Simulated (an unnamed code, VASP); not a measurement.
# Be53C27 (V_Be): VASP beside the unnamed code, part 2 of 2

Wanted: the spread between two codes on one cell, functional and k mesh. The structure shown is the end of the unnamed-code relaxation below.

VASP 6.6.1 and the unnamed code.

So far: The structure; the unnamed code: relaxation, PBE0.

In doubt: the hybrid run may have settled on a false gap or state (step 2), so the values of those runs are not to be relied on; a hybrid run on one k-point (step 2), which bears on gaps, levels and energies.

### 3. VASP: single point, PBE0

Level of this step: PBE0, spin-polarised from a ferromagnetic start; plane waves and PAW (Be, C) (VASP).

The same cell, functional and mesh now go to VASP, with its own data sets.

Lines of VASP's logs that name or quote its potential files are left out.

The run reads the wave functions of an earlier VASP run, which isn't shown here.

The input, INCAR:

```
SYSTEM = Be53C27
PREC = Accurate
ENCUT = 520
EDIFF = 1E-06
NELM = 100
ISMEAR = 0
SIGMA = 0.01
LREAL = Auto
ALGO = Normal
LHFCALC = .TRUE.
AEXX = 0.25
GGA = PE
LASPH = .TRUE.
NELECT = 215
NBANDS = 163
ISPIN = 2
MAGMOM = 0 -0 0 -0 -0 -0 0 -0 -0 -0 -0 -0 -0 -0 -0 -0 -0 -0 0 -0 -0 -0 -0 -0 -0 -0 -0 -0 -0 -0 -0 -0 -0 -0 -0 -0 -0 -0 -0 -0 -0 -0 -0 -0 -0 -0 -0 -0 -0 -0 -0 -0 -0 0.03 0.03 0.03 0.03 0.03 0.03 0.03 0.03 0.03 0.03 0.03 0.03 0.03 0.03 0.03 0.03 0.03 0.03 0.03 0.03 0.03 0.03 0.03 0.03 0.03 0.03 0.03
PRECFOCK = Fast
LORBIT = 11
LWAVE = .FALSE.
LCHARG = .FALSE.
ISIF = 2
NUPDOWN = 1
```

The input, POSCAR:

```
Be53C27
1.0
    0.0000000000      6.4586747700      6.4586747700
    6.4586747700      0.0000000000      6.4586747700
    6.4586747700      6.4586747700      0.0000000000
Be C
53 27
Direct
    0.2489000000      0.2496000000      0.2482900000
    0.0833500000      0.0840600000      0.0827600000
    0.2613700000      0.2621000000      0.5700200000
    0.0832600000      0.0839700000      0.4156700000
    0.2488700000      0.2495700000      0.9160800000
    0.0864000000      0.0871200000      0.7461700000
    0.2613800000      0.5713500000      0.2607700000
    0.0832600000      0.4169700000      0.0826700000
    0.2628400000      0.5700200000      0.5687100000
    0.0866100000      0.4154600000      0.4141300000
    0.2503500000      0.5827600000      0.9150300000
    0.0866400000      0.4156400000      0.7497200000
    0.2488700000      0.9173900000      0.2482600000
    0.0864000000      0.7474700000      0.0858200000
    0.2503600000      0.9163400000      0.5814500000
    0.0866400000      0.7510200000      0.4143400000
    0.2503500000      0.9164900000      0.9151800000
    0.0863900000      0.7473600000      0.7460600000
    0.5706400000      0.2620800000      0.2607700000
    0.4162700000      0.0839700000      0.0826700000
    0.5693200000      0.2635300000      0.5687200000
    0.4147300000      0.0873300000      0.4141400000
    0.5820600000      0.2510600000      0.9150200000
    0.4149300000      0.0873500000      0.7497100000
    0.5693400000      0.5700400000      0.2622100000
    0.4147300000      0.4154400000      0.0860200000
    0.5822100000      0.5829200000      0.5816000000
    0.5821900000      0.5828900000      0.9169200000
    0.4147500000      0.4154700000      0.7497200000
    0.5820600000      0.9163400000      0.2497500000
    0.4149300000      0.7510100000      0.0860500000
    0.5821900000      0.9182400000      0.5815700000
    0.4147500000      0.7510200000      0.4141700000
    0.5819700000      0.9163800000      0.9150600000
    0.4179100000      0.7502400000      0.7489400000
    0.9166800000      0.2495800000      0.2482600000
    0.7467600000      0.0871100000      0.0858200000
    0.9156300000      0.2510700000      0.5814400000
    0.7503100000      0.0873500000      0.4143300000
    0.9157800000      0.2510600000      0.9151700000
    0.7466600000      0.0870900000      0.7460700000
    0.9156300000      0.5827700000      0.2497500000
    0.7503000000      0.4156300000      0.0860500000
    0.9175300000      0.5829000000      0.5815700000
    0.7503100000      0.4154600000      0.4141700000
    0.9156700000      0.5826800000      0.9150600000
    0.7495300000      0.4186200000      0.7489400000
    0.9157800000      0.9164800000      0.2497400000
    0.7466600000      0.7473700000      0.0857900000
    0.9156700000      0.9163700000      0.5813700000
    0.7495300000      0.7502400000      0.4173100000
    0.9158600000      0.9165600000      0.9152500000
    0.7494700000      0.7501900000      0.7488800000
    0.9999300000      0.0006400000      0.9993400000
    0.9999800000      0.0006900000      0.3321400000
    0.9997500000      0.0004600000      0.6650800000
    0.9999800000      0.3334400000      0.9993900000
    0.9999100000      0.3334300000      0.3321100000
    0.9993900000      0.3345700000      0.6654100000
    0.9997500000      0.6663800000      0.9991500000
    0.9993800000      0.6667200000      0.3332600000
    0.9991300000      0.6665600000      0.6652500000
    0.3327300000      0.0006900000      0.9993900000
    0.3327100000      0.0006200000      0.3321200000
    0.3338500000      0.0001000000      0.6654200000
    0.3327100000      0.3334200000      0.9993100000
    0.3283500000      0.3290600000      0.3277600000
    0.3283400000      0.3290500000      0.6795200000
    0.3338500000      0.6667200000      0.9988000000
    0.3283400000      0.6808300000      0.3277500000
    0.3339000000      0.6667300000      0.6654200000
    0.6656700000      0.0004600000      0.9991500000
    0.6660100000      0.0001000000      0.3332600000
    0.6658400000      0.9998500000      0.6652500000
    0.6660100000      0.3345700000      0.9988000000
    0.6801200000      0.3290500000      0.3277500000
    0.6660200000      0.3346100000      0.6654200000
    0.6658400000      0.6665500000      0.9985400000
    0.6660200000      0.6667300000      0.3333000000
    0.6662000000      0.6669100000      0.6656000000
```

The input, KPOINTS:

```
Automatic mesh
0
Gamma
1 1 1
0 0 0
```

PAW data sets: Be and C (PBE family, release 64).

Command:

```
> export OMP_NUM_THREADS=3
> mpirun -np 1 vasp_gam
```

Numbers of over 12 decimals in the logs are rounded to 6 here.

Log:

```text
[banner, memory and clock lines left out]
running    1 mpi-ranks, on    1 nodes
[...]
Offloading initialized ...    1 GPUs detected
[...]
LDA part: xc-table for (Slater+PW92), standard interpolation
 found WAVECAR, reading the header
 POSCAR, INCAR and KPOINTS ok, starting setup
[...]
reading WAVECAR
 the WAVECAR file was read successfully
 initial charge from wavefunction
 entering main loop
       N       E                     dE             d eps       ncg     rms          rms(c)
DAV:   1    -0.511672563390E+03   -0.51167E+03   -0.56666E+00   664   0.756E+00    0.227E+00
DAV:   2    -0.511721257306E+03   -0.48694E-01   -0.10922E-01   728   0.834E-01    0.170E+00
DAV:   3    -0.511713416638E+03    0.78407E-02   -0.40388E-03   744   0.158E-01    0.967E-01
DAV:   4    -0.511710151437E+03    0.32652E-02   -0.10911E-03   688   0.914E-02    0.553E-01
[...]
DAV:   9    -0.511708609392E+03    0.90331E-05   -0.38340E-06   616   0.596E-03    0.314E-02
DAV:  10    -0.511708607571E+03    0.18208E-05   -0.13740E-06   344   0.375E-03    0.173E-02
DAV:  11    -0.511708607734E+03   -0.16285E-06   -0.69276E-07   344   0.258E-03
   1 F= -.51170861E+03 E0= -.51170861E+03  d E =-.904145E-25  mag=     1.0000
```

From OUTCAR (step 3):

```text
  FREE ENERGIE OF THE ION-ELECTRON SYSTEM (eV)
  ---------------------------------------------------
  free  energy   TOTEN  =      -511.7086077341 eV

  energy  without entropy=     -511.7086077341  energy(sigma->0) =     -511.70860773

 magnetization (x)
# of ion       s       p       d       tot
------------------------------------------
    1       -0.001   0.000   0.000  -0.001
    2       -0.001  -0.002   0.000  -0.003
    3       -0.001   0.001   0.000   0.000
    4       -0.001  -0.002   0.000  -0.003
    5       -0.001  -0.001   0.000  -0.002
    6       -0.001  -0.002   0.000  -0.003
    7       -0.001   0.001   0.000   0.000
    8       -0.001  -0.002   0.000  -0.003
    9       -0.001  -0.003   0.000  -0.003
   10       -0.001  -0.002   0.000  -0.003
   11       -0.001  -0.002   0.000  -0.003
   12       -0.001  -0.002   0.000  -0.003
   13       -0.001  -0.001   0.000  -0.002
[...]
--------------------------------------------------
tot          0.002   0.586   0.000   0.588
```

The run ends at a pressure of 3.58 GPa, with forces up to 0.027 eV/Å.

### 4. Comparison

Known differences besides the potentials themselves: exact exchange at q = 0 is treated differently, which shows on coarse meshes; VASP keeps PBE cores, the unnamed code makes them for the functional; fixed occupations in the unnamed code, narrow Gaussian smearing in VASP; the cutoff is 420 eV in the unnamed code and 520 eV in VASP (PREC = Accurate, projectors in real space); VASP takes a coarser grid for exact exchange (PRECFOCK = Fast). Total energies have different zeros and are not compared.

Compared:

```csv
quantity,unnamed code,VASP,difference
"total moment, fixed by the input (μB)",1.00,1.00,0.00
```

The cell carries a charge of -1 e against a uniform background, so its pressure also hangs on how the neutralising background is counted, and in a defect's cell a gap may be the spacing between its levels.

### 5. What came out

| Property | Result |
| --- | --- |
| difference in total moment, fixed by the input (single point, PBE0) | 0 μB |

The difference in total moment, fixed by the input is 0 μB (single point, PBE0). How closely two codes agree says nothing of how well the functional describes the real material.

[Lines on the potential files, build, host, timing and source positions are cut from VASP's logs without a mark.]

[Logs are printed without paths, hosts, clocks, repeated set-up lines and the standing remarks that a program may print on its own settings, such as how far it seeks lower states.]

[Hosts, paths, dates, database ids (printed as entryN), source tags and the programs' standing remarks are cut or masked in the printed files.]

[VASP runs that did not converge can be left out without a line of their own.]
